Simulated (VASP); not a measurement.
# YIn (P4/mmm) in VASP: a series of runs

The runs below take YIn through single point, with r2SCAN.

Everything below comes from runs of VASP 6.6.1. Logs are shortened: lines on timing, memory, paths and dates and some standing lists are left out, and cuts for length are marked.

### 1 The cell of the first run

The structure is tetragonal, space group P4/mmm (No. 123). Conventional cell: a = 3.810 Å, b = 3.810 Å, c = 3.734 Å, α = 90.00°, β = 90.00°, γ = 90.00°. Y (site symmetry 4/mmm) has 8 In at 3.28 Å and 6 Y at 3.73 to 3.81 Å within 4.3 Å. Within 4.3 Å of In (site symmetry 4/mmm) lie 8 Y at 3.28 Å and 6 In at 3.73 to 3.81 Å.

### 2 Single point, r2SCAN (strain -0.0200 x Voigt [0, 1, 0, 0, 0, 0])

The input, POSCAR:

```
YIn
1.0
    3.8100000000      0.0000000000      0.0000000000
    0.0000000000      3.7338000000      0.0000000000
    0.0000000000      0.0000000000      3.8100000000
Y In
1 1
Direct
    0.5000000000      0.5000000000      0.5000000000
    0.0000000000      0.0000000000      0.0000000000
```

The input, INCAR.step1:

```
PREC = Accurate ; ENCUT = 520
ISMEAR = 0 ; SIGMA = 0.15
LREAL = False ; LASPH = True
NELM = 100 ; NBANDS = 19
GGA = PE ; ALGO = Normal
EDIFF = 1E-4 ; LWAVE = True
LCHARG = False
```

The input, INCAR.step2:

```
PREC = Accurate ; ENCUT = 520
EDIFF = 1E-6 ; ISMEAR = 0
SIGMA = 0.15 ; LREAL = False
LASPH = True ; NELM = 100
ALGO = Normal ; ISIF = 2
LWAVE = False ; LCHARG = True
METAGGA = R2SCAN ; LMIXTAU = True
LELF = True ; LVHAR = True
NBANDS = 19 ; ISTART = 1
```

The input, KPOINTS:

```
regular mesh
0
Gamma
  12 12 12
```

Potentials or basis: VASP PAW PBE potentials, release 64 (Y_sv, In_d).

Run with:

```bash
$ cat potpaw_PBE.64/Y_sv/POTCAR potpaw_PBE.64/In_d/POTCAR > POTCAR
$ cp INCAR.step1 INCAR
$ mpirun -np 1 vasp_std > vasp.out
$ cp INCAR.step2 INCAR
$ mpirun -np 1 vasp_std > vasp.out
```

OUTCAR:

```text
PREC = Accurate
   ENCUT = 520
   EDIFF = 1E-6
   ISMEAR = 0
   LREAL = False
   LASPH = True
   NELM = 100
   ISIF = 2
   METAGGA = R2SCAN
   ISTART = 1

 ion  position               nearest neighbor table
   1  0.500  0.500  0.500-   2 3.28   2 3.28   2 3.28   2 3.28   2 3.28   2 3.28   2 3.28   2 3.28

   2  0.000  0.000  0.000-   1 3.28   1 3.28   1 3.28   1 3.28   1 3.28   1 3.28   1 3.28   1 3.28

  LATTYP: Found a simple tetragonal cell.
 ALAT       =     3.8100000000
 C/A-ratio  =     0.9800000000

  Lattice vectors:

 A1 = (  -3.8100000000,   0.0000000000,   0.0000000000)
 A2 = (   0.0000000000,   0.0000000000,   3.8100000000)
 A3 = (   0.0000000000,   3.7338000000,   0.0000000000)

Analysis of symmetry for initial positions (statically):
=====================================================================
 Subroutine PRICEL returns:
 Original cell was already a primitive cell.

 Routine SETGRP: Setting up the symmetry group for a
 simple tetragonal supercell.

 Subroutine GETGRP returns: Found 16 space group operations
 (whereof 16 operations were pure point group operations)
 out of a pool of 16 trial point group operations.

The static configuration has the point symmetry D_4h.

Analysis of symmetry for dynamics (positions and initial velocities):
=====================================================================
 Subroutine PRICEL returns:
 Original cell was already a primitive cell.

 Routine SETGRP: Setting up the symmetry group for a
 simple tetragonal supercell.

 Subroutine GETGRP returns: Found 16 space group operations
 (whereof 16 operations were pure point group operations)
 out of a pool of 16 trial point group operations.

The dynamic configuration has the point symmetry D_4h.

 Subroutine INISYM returns: Found 16 space group operations
 (whereof 16 operations are pure point group operations),
 and found     1 'primitive' translations

----------------------------------------------------------------------------------------

                                     Primitive cell

  volume of cell :      54.2002

  direct lattice vectors                    reciprocal lattice vectors
     3.810000000  0.000000000  0.000000000     0.262467192  0.000000000  0.000000000
     0.000000000  3.733800000  0.000000000     0.000000000  0.267823665  0.000000000
     0.000000000  0.000000000  3.810000000     0.000000000  0.000000000  0.262467192

  length of vectors
     3.810000000  3.733800000  3.810000000     0.262467192  0.267823665  0.262467192

  position of ions in fractional coordinates (direct lattice)
     0.500000000  0.500000000  0.500000000
     0.000000000  0.000000000  0.000000000

  ion indices of the primitive-cell ions
   primitive index   ion index
                 1           1
                 2           2

----------------------------------------------------------------------------------------

 KPOINTS: regular mesh

Automatic generation of k-mesh.
 Grid dimensions read from file:
 generate k-points for:   12   12   12

 Generating k-lattice:

  Cartesian coordinates                     Fractional coordinates (reciprocal lattice)
     0.021872266  0.000000000  0.000000000     0.083333333  0.000000000  0.000000000
     0.000000000  0.022318639  0.000000000     0.000000000  0.083333333  0.000000000
     0.000000000  0.000000000  0.021872266     0.000000000  0.000000000  0.083333333

  Length of vectors
     0.021872266  0.022318639  0.021872266

  Shift w.r.t. Gamma in fractional coordinates (k-lattice)
     0.000000000  0.000000000  0.000000000

 Subroutine IBZKPT returns following result:
 ===========================================

 Found    196 irreducible k-points:

 Following reciprocal coordinates:
            Coordinates               Weight
  0.000000  0.000000  0.000000      1.000000
  0.083333  0.000000  0.000000      4.000000
  0.166667  0.000000  0.000000      4.000000
  0.250000  0.000000  0.000000      4.000000
  0.333333  0.000000  0.000000      4.000000
  0.416667  0.000000  0.000000      4.000000
[... 16 lines left out ...]
  0.083333  0.250000  0.000000      8.000000
  0.166667  0.250000  0.000000      8.000000
 [... further k-points ...]
   k-points           NKPTS =    196   k-points in BZ     NKDIM =    196   number of bands    NBANDS=     19
   number of dos      NEDOS =    301   number of ions     NIONS =      2
   total plane-waves  NPLWV =  21952
   dimension x,y,z NGX =    28 NGY =   28 NGZ =   28
   dimension x,y,z NGXF=    56 NGYF=   56 NGZF=   56
   ions per type =               1   1
   NGX,Y,Z   is equivalent  to a cutoff of  12.22, 12.47, 12.22 a.u.
   NGXF,Y,Z  is equivalent  to a cutoff of  24.44, 24.93, 24.44 a.u.
 SYSTEM =  unknown system
   PREC   = accura    normal or accurate (medium, high low for compatibility)
   ISTART =      1    job   : 0-new  1-cont  2-samecut
   ICHARG =      0    charge: 1-file 2-atom 10-const
   ISPIN  =      1    spin polarized calculation?
   LNONCOLLINEAR =      F non collinear calculations
   LSORBIT =      F    spin-orbit coupling
   LASPH  =      T    aspherical Exc in radial PAW
   ENCUT  =  520.0 eV  38.22 Ry    6.18 a.u.   7.08  6.94  7.08*2*pi/ulx,y,z
   NELM   =    100;   NELMIN=  2; NELMDL=  0     # of ELM steps
   EDIFF  = 0.1E-05   stopping-criterion for ELM
   LREAL  =      F    real-space projection
   EDIFFG = 0.1E-04   stopping-criterion for IOM
   NSW    =      0    number of steps for IOM
   IBRION =     -1    ionic relax: 0-MD 1-quasi-New 2-CG
   NFREE  =      0    steps in history (QN), initial steepest desc. (CG)
   ISIF   =      2    stress and relaxation
   ISYM   =      2    0-nonsym 1-usesym 2-fastsym
   POTIM  = 0.5000    time-step for ionic-motion
   TEBEG  =    0.0;   TEEND  =   0.0 temperature during run
   PSTRESS=    0.0 pullay stress
   NELECT =      24.0000    total number of electrons
   NUPDOWN=      -1.0000    fix difference up-down
   EMIN   =  10.00;   EMAX   =-10.00  energy-range for DOS
   EFERMI =   0.00;   METHOD = LEGACY
   ISMEAR =     0;   SIGMA  =   0.15  broadening in eV -4-tet -1-fermi 0-gaus
   EFERMI_NEDOS =   21; number of points for ismear=-14 and -15
   IALGO  =     38    algorithm
   IMIX   =      4    mixing-type and parameters
     AMIX     =   0.40;   BMIX     =  1.00
     AMIX_MAG =   1.60;   BMIX_MAG =  1.00
  volume/ion in A,a.u.               =      27.10       182.88
  Fermi-wavevector in a.u.,A,eV,Ry     =   1.247800  2.358000 21.184330  1.557004
  Thomas-Fermi vector in A             =   2.381915
   LORBIT       =      0    0 simple, 1 ext, 2 COOP (PROOUT), +10 PAW based schemes
   METAGGA = R2SCAN    functional components
   LHFCALC =     F    Hartree Fock is set to
   AEXX    =    0.0000 exact exchange contribution
   IVDW    =     0    specifies the selected vdW correction
   LEPSILON=     F    determine dielectric tensor
   LRPA    =     F    only Hartree local field effects (RPA)
 non-spin polarized calculation
 Gauss-broadening in eV      SIGMA  =   0.15
  energy-cutoff  :      520.00
  volume of cell :       54.20
 maximum number of plane-waves:      1476
   NGX = 15   NGY = 13   NGZ = 15

 number of electron      23.9999991 magnetization

 Free energy of the ion-electron system (eV)
  ---------------------------------------------------
  ext. energy  EPLUGINS =         0.00000000
  ---------------------------------------------------
  free energy    TOTEN  =       -44.09291002 eV

  energy without entropy =      -44.08221214  energy(sigma->0) =      -44.08756108

 E-fermi :   5.9295     XC(G=0): -10.9410

 val. band max:        5.9291350800   @ k =   0.0833   0.3333   0.0000
 cond. band min:       5.9306991792   @ k =   0.3333   0.0833   0.0000
 fundamental gap:      0.0015640992
 Fermi energy:         5.9295125561

 k-point     1 :       0.0000    0.0000    0.0000
  band No.  band energies     occupation
      1     -38.7931      2.00000
      2     -18.0548      2.00000
      3     -18.0548      2.00000
      4     -18.0288      2.00000
      5      -9.0779      2.00000
      6      -9.0661      2.00000
[... 11 lines left out ...]
     18       9.5904      0.00000
     19      12.9402      0.00000

 k-point     2 :       0.0833    0.0000    0.0000
  band No.  band energies     occupation
      1     -38.7924      2.00000
      2     -18.0683      2.00000
      3     -18.0539      2.00000
      4     -18.0279      2.00000
      5      -9.0757      2.00000
      6      -9.0586      2.00000
[... 11 lines left out ...]
     18      10.1812      0.00000
     19      13.3394      0.00000

 k-point     3 :       0.1667    0.0000    0.0000
  band No.  band energies     occupation
      1     -38.7903      2.00000
      2     -18.1049      2.00000
      3     -18.0514      2.00000
      4     -18.0254      2.00000
      5      -9.0722      2.00000
      6      -9.0356      2.00000
[... 11 lines left out ...]
     18      11.0052      0.00000
     19      14.0197      0.00000

 k-point     4 :       0.2500    0.0000    0.0000
  band No.  band energies     occupation
      1     -38.7875      2.00000
      2     -18.1544      2.00000
      3     -18.0479      2.00000
      4     -18.0220      2.00000
      5      -9.0683      2.00000
      6      -9.0032      2.00000
[... 11 lines left out ...]
     18      11.8971      0.00000
     19      13.8396      0.00000

 k-point     5 :       0.3333    0.0000    0.0000
  band No.  band energies     occupation
      1     -38.7847      2.00000
      2     -18.2033      2.00000
      3     -18.0445      2.00000
      4     -18.0186      2.00000
      5      -9.0646      2.00000
      6      -9.0004      2.00000
[... 11 lines left out ...]
     18      12.8561      0.00000
     19      13.1379      0.00000

 k-point     6 :       0.4167    0.0000    0.0000
  band No.  band energies     occupation
      1     -38.7826      2.00000
      2     -18.2387      2.00000
      3     -18.0419      2.00000
      4     -18.0161      2.00000
      5      -9.0619      2.00000
      6      -9.0042      2.00000
[... 11 lines left out ...]
     18      13.6516      0.00000
     19      13.9703      0.00000

 k-point     7 :       0.5000    0.0000    0.0000
  band No.  band energies     occupation
      1     -38.7818      2.00000
      2     -18.2516      2.00000
      3     -18.0410      2.00000
      4     -18.0152      2.00000
      5      -9.0610      2.00000
      6      -9.0056      2.00000
[... 11 lines left out ...]
     18      13.6631      0.00000
     19      14.7642      0.00000

 k-point     8 :       0.0000    0.0833    0.0000
  band No.  band energies     occupation
      1     -38.7922      2.00000
      2     -18.0536      2.00000
      3     -18.0536      2.00000
      4     -18.0449      2.00000
      5      -9.0678      2.00000
      6      -9.0650      2.00000
[... 256 lines left out ...]
 k-point    20 :       0.4167    0.1667    0.0000
  band No.  band energies     occupation
      1     -38.7791      2.00000
      2     -18.2294      2.00000
      3     -18.0709      2.00000
      4     -18.0358      2.00000
      5      -9.0368      2.00000
      6      -9.0211      2.00000
[... 11 lines left out ...]
     18      13.1524      0.00000
     19      13.6180      0.00000

 k-point    21 :       0.5000    0.1667    0.0000
  band No.  band energies     occupation
      1     -38.7783      2.00000
      2     -18.2419      2.00000
      3     -18.0697      2.00000
      4     -18.0348      2.00000
      5      -9.0361      2.00000
      6      -9.0235      2.00000
[... 11 lines left out ...]
     18      12.9751      0.00000
     19      13.1735      0.00000

 k-point    22 :       0.0000    0.2500    0.0000
  band No.  band energies     occupation
      1     -38.7859      2.00000
      2     -18.1475      2.00000
      3     -18.0458      2.00000
      4     -18.0458      2.00000
      5      -9.0580      2.00000
      6      -9.0022      2.00000
[... 11 lines left out ...]
     18      11.6836      0.00000
     19      13.8711      0.00000

 k-point    23 :       0.0833    0.2500    0.0000
  band No.  band energies     occupation
      1     -38.7851      2.00000
      2     -18.1460      2.00000
      3     -18.0585      2.00000
      4     -18.0447      2.00000
      5      -9.0518      2.00000
      6      -8.9993      2.00000
[... 11 lines left out ...]
     18      11.8979      0.00000
     19      13.9802      0.00000

 k-point    24 :       0.1667    0.2500    0.0000
  band No.  band energies     occupation
      1     -38.7831      2.00000
      2     -18.1420      2.00000
      3     -18.0928      2.00000
      4     -18.0415      2.00000
      5      -9.0382      2.00000
      6      -9.0075      2.00000
[... 11 lines left out ...]
     18      12.3432      0.00000
     19      14.0601      0.00000

 [... further k-points ...]

------------------------ aborting loop because EDIFF is reached ----------------------------------------

  FORCE on cell =-STRESS in cart. coord.  units (eV):
  Direction    XX          YY          ZZ          XY          YZ          ZX
  --------------------------------------------------------------------------------------
  -------------------------------------------------------------------------------------
  Total       -0.4811941     -0.3867183     -0.4811941      0.0000000      0.0000000      0.0000000
  in kB      -14.2242655    -11.4315271    -14.2242655      0.0000000      0.0000000      0.0000000
  external PRESSURE =     -13.2933527 kB  Pullay stress =       0.0000000 kB

 VOLUME and BASIS-vectors are now :
 -----------------------------------------------------------------------------
  energy-cutoff  :      520.00
  volume of cell :       54.20
      direct lattice vectors                 reciprocal lattice vectors
     3.810000000  0.000000000  0.000000000     0.262467192  0.000000000  0.000000000
     0.000000000  3.733800000  0.000000000     0.000000000  0.267823665  0.000000000
     0.000000000  0.000000000  3.810000000     0.000000000  0.000000000  0.262467192

 POSITION                                       TOTAL-FORCE (eV/Angst)
 -----------------------------------------------------------------------------------
      1.90500      1.86690      1.90500         0.000000      0.000000      0.000000
      0.00000      0.00000      0.00000         0.000000      0.000000      0.000000
 -----------------------------------------------------------------------------------
    total drift:                               -0.000000      0.000000      0.000000

  FREE ENERGIE OF THE ION-ELECTRON SYSTEM (eV)
  ---------------------------------------------------
  free  energy   TOTEN  =       -44.0929100192 eV

  energy  without entropy=      -44.0822121435  energy(sigma->0) =      -44.08756108
```

It took 12 min on 1 thread of Intel Xeon 8259CL, shared host; peak memory 0.36 GiB.

Results:

- Free energy: -44.0929 eV
- Pressure: -1.3 GPa
- Band gap on the k mesh: zero (bands 12 and 13 overlap by 2.94 eV)

Stress tensor (GPa, compression positive):
```
-1.42  0.00  0.00
 0.00 -1.14  0.00
 0.00  0.00 -1.42
```

Levels at points of the mesh, in eV from the Fermi level:
| k point | band 8 | band 9 | band 10 | band 11 | band 12 | band 13 | band 14 | band 15 | band 16 | band 17 |
| --- | --- | --- | --- | --- | --- | --- | --- | --- | --- | --- |
| (0.00, 0.00, 0.00) | -14.91 | -14.91 | -8.48 | -0.33 | -0.32 | 2.80 | 2.80 | 3.21 | 3.54 | 3.66 |
| (0.50, 0.00, 0.00) | -14.90 | -14.87 | -6.16 | -4.37 | 0.16 | 0.58 | 0.88 | 3.71 | 4.58 | 6.57 |
| (0.00, 0.50, 0.00) | -14.91 | -14.86 | -6.01 | -4.32 | 0.23 | 0.61 | 0.61 | 3.62 | 4.89 | 6.53 |
| (0.50, 0.50, 0.00) | -14.92 | -14.78 | -5.43 | -1.82 | -1.72 | -0.34 | 2.17 | 2.25 | 4.79 | 4.87 |
| (0.50, 0.00, 0.50) | -14.94 | -14.79 | -5.56 | -1.83 | -1.83 | -0.44 | 2.38 | 2.38 | 4.69 | 5.02 |
| (0.50, 0.50, 0.50) | -14.79 | -14.78 | -2.68 | -2.67 | -2.67 | -2.65 | 3.65 | 3.65 | 3.70 | 4.83 |

Caveat: the cell differs from its parent crystal (strain -0.0200 x Voigt [0, 1, 0, 0, 0, 0]); the PAW data sets were made with another functional, which shifts forces and pressure a little; spin-orbit coupling is left out, which moves the levels of the heavy elements.

[end of part 1 of 3]
